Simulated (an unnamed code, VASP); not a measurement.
# ZnSe (Stilleite) in two plane-wave programs, part 2 of 2

One calculation is typed for both programs; each brings its own data sets. How far apart do they land? The cell is taken from a series of runs on this material, whose earlier steps may have relaxed, scaled, displaced or heated it; both programs get it as it stands.

VASP 6.6.1 and the unnamed code.

So far: The starting structure; VASP: zone-centre phonons, LDA.

## Step 3: unnamed code: zone-centre phonons, LDA

Level of this step: the unnamed code beside VASP: Kohn-Sham DFT, plane waves, LDA (unnamed code).

The unnamed code runs on its PAW soft_1 files.

The same cell, functional (in two slightly different forms) and mesh now go to the unnamed code, which takes its cutoff from its data sets.

Input file input.yaml:

```yaml
crystal:
  lattice:
    - [0.0, 2.7558386713, 2.8168511308]
    - [2.7558386713, 0.0, 2.8168511308]
    - [2.7558386713, 2.7558386713, 0.0]
  atoms:
    - { symbol: Zn, position: [0.0, 0.0, 0.0] }
    - { symbol: Se, position: [0.75, 0.75, 0.75] }
kpoints:
  mp_grid: { grid: [12, 12, 12] }
hamiltonian:
  xc: lda
  pseudopotentials: { kind: paw, paw: { folder: soft_1 }, xc_functional: pbe }
scf:
  occupations: { method: fixed }
output:
  eigenvalues: true
phonons:
  method: dfpt
  dielectric: true
  rigid_motions: translations
```

Run with:

```console
> dft run input.yaml --threads 4 --pin off --max-ram 10240MiB --backend cpu --events-out ev --progress --plain --runs-dir out
```

Numbers of over 12 decimals in the logs are rounded to 6 here.

The program printed:

```text
Engine: dft, aarch64-unknown-linux-gnu
Pseudopotentials: kind: paw
Pseudopotential: Zn, paw, valence charge 12, recommended cutoff 420 eV (normal), soft_1/Zn.paw
Pseudopotential: Se, paw, valence charge 16, recommended cutoff 420 eV (normal), soft_1/Se.paw
Functional definition: SPW92
  exchange = slater_x
  correlation = pw_c
Crystal: 2 atoms, lattice volume = 42.786 Å³
Basis set: ecut = 420 eV, 869 PW (Γ), exchange–correlation on 54×54×54 points (8 copies of the dense FFT grid, shifted against one another)
Bands: 18, of which v1, the nominal top of the filled ones, is band 14 counted from 1 (13 counted from 0)
Symmetry: 8 space group operations
k-points: 868 of 1728 (irreducible under 1 space group operation, time reversal used)
Non-local potential: Zn, projectors of the file, l = 0: 2, l = 1: 2, l = 2: 3, l = 3: 1
Non-local potential: Se, projectors of the file, l = 0: 2, l = 1: 2, l = 2: 3, l = 3: 1
PAW form: soft (Blöchl's): semilocal exchange-correlation on the pseudo side does not see the compensation charge
PAW frozen core: Zn, regenerated for the run's functional, and the local potential with it (the file was generated under x = pbe(κ = 0.804, μ = 0.219515), c = pbe(β = 0.066725))
PAW frozen core: Se, regenerated for the run's functional, and the local potential with it (the file was generated under x = pbe(κ = 0.804, μ = 0.219515), c = pbe(β = 0.066725))
PAW one-centre angular grid: Zn, 590 points (default); XC on 64 Gauss nodes
PAW one-centre angular grid: Se, 590 points (default); XC on 64 Gauss nodes
Initial density: superposition of atomic densities (chi_scale 0.1, normalization cell, long waves kept (reshape's long-wave potential 0.00 eV rms))
Initial wavefunctions: pseudopotential atomic-orbital guess
Functional: x = slater, c = lda
SCF iter   1: F=—  HF=-8631.201458 eV  |F-HF|=—  |Δ(HF+E_count)|=         —  Δρ=5.97e-2  dr2=9.75e-1  ethr=3.10e-3  ⟨swp⟩=4.3  Hψ=74818  notcnv=0  defer=1406
preconditioner: auto → none  [insulator: Δε(μ)=1.243 eV  Ē_g=13.063 eV  n_scr=14 (ndim 8)  ℏωp=24.1 eV  f_vac=0.034  ε∞_Penn≈4.4]
SCF iter   2: F=—  HF=-8630.951601 eV  |F-HF|=—  |Δ(HF+E_count)|=   2.50e-1  Δρ=2.70e-2  dr2=1.90e-1  ethr=3.10e-3  ⟨swp⟩=3.0  Hψ=34431  notcnv=0  defer=1607
SCF iter   3: F=—  HF=-8630.866947 eV  |F-HF|=—  |Δ(HF+E_count)|=   8.47e-2  Δρ=1.18e-2  dr2=3.12e-2  ethr=6.79e-4  ⟨swp⟩=2.0  Hψ=31233  notcnv=0  defer=1663
SCF iter   4: F=—  HF=-8630.858795 eV  |F-HF|=—  |Δ(HF+E_count)|=   8.15e-3  Δρ=2.75e-3  dr2=1.76e-3  ethr=1.11e-4  ⟨swp⟩=2.3  Hψ=31107  notcnv=0  defer=1710
SCF iter   5: F=—  HF=-8630.859107 eV  |F-HF|=—  |Δ(HF+E_count)|=   3.11e-4  Δρ=9.90e-4  dr2=2.93e-4  ethr=6.29e-6  ⟨swp⟩=2.1  Hψ=25799  notcnv=0  defer=1735
SCF iter   6: F=—  HF=-8630.859152 eV  |F-HF|=—  |Δ(HF+E_count)|=   4.54e-5  Δρ=6.15e-5  dr2=1.12e-6  ethr=1.05e-6  ⟨swp⟩=2.0  Hψ=29513  notcnv=0  defer=1731
SCF iter   7: F=—  HF=-8630.859151 eV  |F-HF|=—  |Δ(HF+E_count)|=   1.53e-6  Δρ=2.05e-5  dr2=1.94e-7  ethr=3.99e-9  ⟨swp⟩=2.0  Hψ=27779  notcnv=0  defer=233
SCF iter   8: F=—  HF=-8630.859151 eV  |F-HF|=—  |Δ(HF+E_count)|=   8.19e-8  Δρ=8.00e-6  dr2=1.39e-8  ethr=6.94e-10  ⟨swp⟩=2.0  Hψ=27556  notcnv=0  defer=238
SCF iter   9: F=—  HF=-8630.859151 eV  |F-HF|=—  |Δ(HF+E_count)|=   3.14e-9  Δρ=7.74e-7  dr2=1.44e-10  ethr=4.95e-11  ⟨swp⟩=2.1  Hψ=20581  notcnv=0  defer=212
SCF iter  10: F=-8630.859151 eV  HF=-8630.859151 eV  |F-HF|=3.64e-12  |Δ(HF+E_count)|=  6.00e-11  Δρ=7.42e-8  dr2=7.52e-13  ethr=1.00e-12  ⟨swp⟩=8.0  Hψ=99350  notcnv=0
SCF 1 converged in 10 iterations: F = -8630.859151 eV  dr2 = 7.52e-13
  greatest PAW one-centre occupation: 1.000 electrons in one spin orbital (limit 2), on the Se atom at site 1 (counted from 0), in its partial waves of l = 2
NSCF: frozen V_eff on 3 k-points
DFPT response loops at Γ: preconditioner auto → none (the input reference at scf.mixing.eps_inf says where Resta's filter doesn't serve); β = 0.50; Broyden in place of MSR1
── the response to a field inside a basis, on 14×14×14 k-points: an SCF that follows is theirs, and a resumed run solves both again ──
Bands: 15, of which v1, the nominal top of the filled ones, is band 14 counted from 1 (13 counted from 0)
k-points: 735
Initial density: handed on by an earlier stage of this run
Initial wavefunctions: pseudopotential atomic-orbital guess (no wavefunctions were taken with the density)
Eigensolver: Dense (735 Hₖ)
SCF iter   1: F=—  HF=-8630.858340 eV  |F-HF|=—  |Δ(HF+E_count)|=         —  Δρ=1.47e-4  dr2=2.92e-6  ethr=1.00e-1
preconditioner: auto → none  [insulator: Δε(μ)=1.339 eV  Ē_g=9.738 eV  n_scr=14 (ndim 8)  ℏωp=24.1 eV  f_vac=0.090  ε∞_Penn≈7.1]
SCF iter   2: F=—  HF=-8630.858338 eV  |F-HF|=—  |Δ(HF+E_count)|=   1.54e-6  Δρ=1.62e-4  dr2=4.79e-6  ethr=1.04e-8
SCF iter   3: F=—  HF=-8630.858340 eV  |F-HF|=—  |Δ(HF+E_count)|=   1.51e-6  Δρ=1.18e-4  dr2=3.45e-6  ethr=1.04e-8
SCF iter   4: F=-8630.858338 eV  HF=-8630.858338 eV  |F-HF|=1.72e-8  |Δ(HF+E_count)|=   1.83e-6  Δρ=1.09e-5  dr2=2.65e-8  ethr=1.04e-8
SCF 1 converged in 4 iterations: F = -8630.858338 eV  dr2 = 2.65e-8
DFPT response loops at Γ: mixed as the last ones told, above
WARN: field response: ε∞ stands inside a basis, on 14×14×14 points; the force constants stand on the 12×12×12 k-mesh, whose period is 12.07 times the interband length at k = (0.0000, 0.0000, 0.0000), direct gap 1.250 eV, under 14: take them and everything formed from them as unconverged, and compare with a denser kpoints.mp_grid
SCF converged after 10 iterations
Free energy (F): -8630.859151 eV
Harris-Foulkes:  -8630.859151 eV  (|F-HF|=3.64e-12)
Internal energy: -8630.859151 eV  (E = F + TS)
E sigma→0 (E₀):  -8630.859151 eV
Fermi energy:    7.104611 eV
--- Per-component energies (eV) ---
  E_band       = -381.982824
  E_kinetic    = 260.943641
  E_local      = -4755.683244  (includes V_loc(G=0)·N_el)
  E_nonlocal   = 471.692815
  E_hartree    = 2200.519961
  E_xc         = -163.267822
  E_vxc        = -143.181737  (∫ρ·V_xc dr)
  E_paw        = -3871.074125  (= ΣΔE_a)
  E_vpaw       = -616.793587  (= ΣTr[D̂ρ^β])
  E_aug_tail   = -0.000646  (compensation charges beyond the density's cutoff)
  E_ewald      = -2777.764234
  E_core_change = 3.774503  (= ΣΔE_core)
  E_smearing   = -0.000000  (= −TS)
  E_closure    = 0.000000  (closes the sum)
  Σ components = -8630.859151   (vs F -8630.859151, Δ=0.00e0)
--- Band table (eV; the first three rows and the last of 868) ---
  k-point 0: bands = [... 10 lower, 0.5966, 7.0150, 7.1046, 7.1046, 8.3544, 12.7693, 12.7693, 12.7767]
  k-point 1: bands = [... 10 lower, 0.5953, 6.2667, 6.9623, 7.0273, 8.9979, 12.7016, 12.9046, 12.9107]
  k-point 2: bands = [... 10 lower, 0.5932, 5.0244, 6.7481, 6.8311, 9.6396, 12.8681, 13.2114, 13.2202]
  k-point 867: bands = [... 10 lower, 0.7741, 1.3768, 6.0372, 6.1768, 9.5294, 13.2797, 13.4572, 15.5724]
--- Phonons (Γ-DFPT): 4 representative perturbations + reference, on 868 of 1728 k-points (Σ response iterations 13) ---
  k mesh reduced under 1 symmetry operation, with k and −k counted as one. Each operation leaves every solved perturbation unchanged. A smaller set is not considered because the run solves the response to a homogeneous field
  ASR residual: 9.092e-5 → 0.000e0 eV/Å²; symmetrization residual: 9.425e-6 eV/Å²
  ASR residual per site (eV/Å²): 9.09e-5 6.87e-5
  Γ frequencies (cm⁻¹): 0.00 0.00 0.00 220.02 220.02 222.11
  ε∞ (high-frequency dielectric tensor):
        7.462812     0.000000     0.000000
        0.000000     7.462812     0.000000
        0.000000     0.000000     7.545944
  ε⁰ (static dielectric tensor: ions relaxed, cell fixed):
        9.947910     0.000000     0.000000
        0.000000     9.947910     0.000000
        0.000000     0.000000    10.157812
  ε⁰ − ε∞ (ionic part):
        2.485098     0.000000     0.000000
        0.000000     2.485098    -0.000000
        0.000000    -0.000000     2.611868
  softest optical mode at Γ: 220.02 cm⁻¹; the repairs (sum rule, projections) moved no ω² at Γ by more than (0.78 cm⁻¹)²
  Born effective charges Z* (e; rows j = field, columns β = displacement):
    site 0:
         1.93428    0.00000    0.00000
         0.00000    1.93428    0.00000
         0.00000    0.00000    2.00181
    site 1:
        -1.93428    0.00000    0.00000
         0.00000   -1.93428    0.00000
         0.00000    0.00000   -2.00181
  Z* charge neutrality: 1.153e-3 e pre-enforcement
  solved inside a basis spanned on kpoints, on 14×14×14 k-points transformed towards the longest dipole: ε∞ is read to err by 2.0e-2, Z* by 1.8e-2 e (field_mesh: kpoints solves on kpoints); Z* is corrected for what the basis lacks
  optical modes at Γ without the LO–TO term, one row a degenerate level:
      ω (cm⁻¹)  modes    IR ((D/Å)²/amu)
        220.02      2             4.8265
        222.11      1             2.5847
  optical modes at Γ + LO–TO along q̂ = [1.0000, 0.0000, 0.0000]:
      ω (cm⁻¹)  modes    IR ((D/Å)²/amu)
        220.02      1             2.4133
        222.11      1             2.5847
        254.02      1             2.4133
  optical modes at Γ + LO–TO along q̂ = [0.0000, 1.0000, 0.0000]:
      ω (cm⁻¹)  modes    IR ((D/Å)²/amu)
        220.02      1             2.4133
        222.11      1             2.5847
        254.02      1             2.4133
  optical modes at Γ + LO–TO along q̂ = [0.0000, 0.0000, 1.0000]:
      ω (cm⁻¹)  modes    IR ((D/Å)²/amu)
        220.02      2             4.8265
        257.69      1             2.5847
```

It took 2.8 min on 4 threads of Arm Neoverse V2, shared host; peak memory 3.4 GiB.

In the SCF lines HF is the Harris–Foulkes energy and dr2 the Hartree energy of the density residual, in eV; the loop may stop once dr2 is under the threshold and the program's other checks hold. Hψ counts applications of the Hamiltonian.

## Step 4: Comparison

Known differences besides the potentials themselves: the two LDA forms differ slightly; fixed occupations in the unnamed code, narrow Gaussian smearing in VASP; VASP's response is taken on the typed mesh, the unnamed code refines its own for the field response alone; the data sets hold 28 valence electrons in the unnamed code (on its PAW soft_1 files) and 18 in VASP; the cutoff is 420 eV in the unnamed code and 500 eV in VASP; VASP's log shows a relativistic correction to its local exchange, the unnamed code's none. Total energies have different zeros and are not compared.

Compared:

| quantity | unnamed code | VASP | difference |
| --- | --- | --- | --- |
| ε∞ xx | 7.46 | 7.48 | -0.20 % |
| ε∞ yy | 7.46 | 7.48 | -0.20 % |
| ε∞ zz | 7.55 | 7.54 | +0.06 % |
| Born charge of Zn1 (mean of the diagonal) (e) | 1.96 | 1.96 | 0.00 |
| Born charge of Se2 (mean of the diagonal) (e) | -1.96 | -1.96 | 0.00 |
| optical mode 1 to 2 (cm⁻¹) | 220.0 | 222.2 | -0.99 % |
| optical mode 3 (cm⁻¹) | 222.1 | 224.1 | -0.90 % |

Modes are paired by rising frequency, not by their patterns, so a pair may set unlike modes beside each other; they are those without the splitting of longitudinal modes.

## Step 5: Summary of results

```yaml
r_m_s_difference_of_the_optical_zone_centre_modes_each_program_s_sorted_by_frequency_zone_centre_phonons_lda: 2.1 cm⁻¹
difference_in_optical_mode_1_to_2_zone_centre_phonons_lda: -1.0 %
```

What this shows: The r.m.s. difference of the optical zone-centre modes, each program's sorted by frequency is 2.1 cm⁻¹ (zone-centre phonons, LDA). The data sets hold unlike numbers of valence electrons (28 in the unnamed code and 18 in VASP), so part of the differences may come from the potentials. Among the rows given in per cent, the largest difference of the zone-centre phonons, LDA pair is in optical mode 1 to 2, -1.0 %. How closely two codes agree says nothing of how well the functional describes the real material.

[Lines on the potential files, build, host, timing and source positions are cut from VASP's logs without a mark.]

[Logs are printed without paths, hosts, clocks, repeated set-up lines and the standing remarks that a program may print on its own settings, such as how far it seeks lower states.]

[Hosts, paths, dates, database ids (printed as entryN), source tags and the programs' standing remarks are cut or masked in the printed files.]

[VASP runs that did not converge can be left out without a line of their own.]
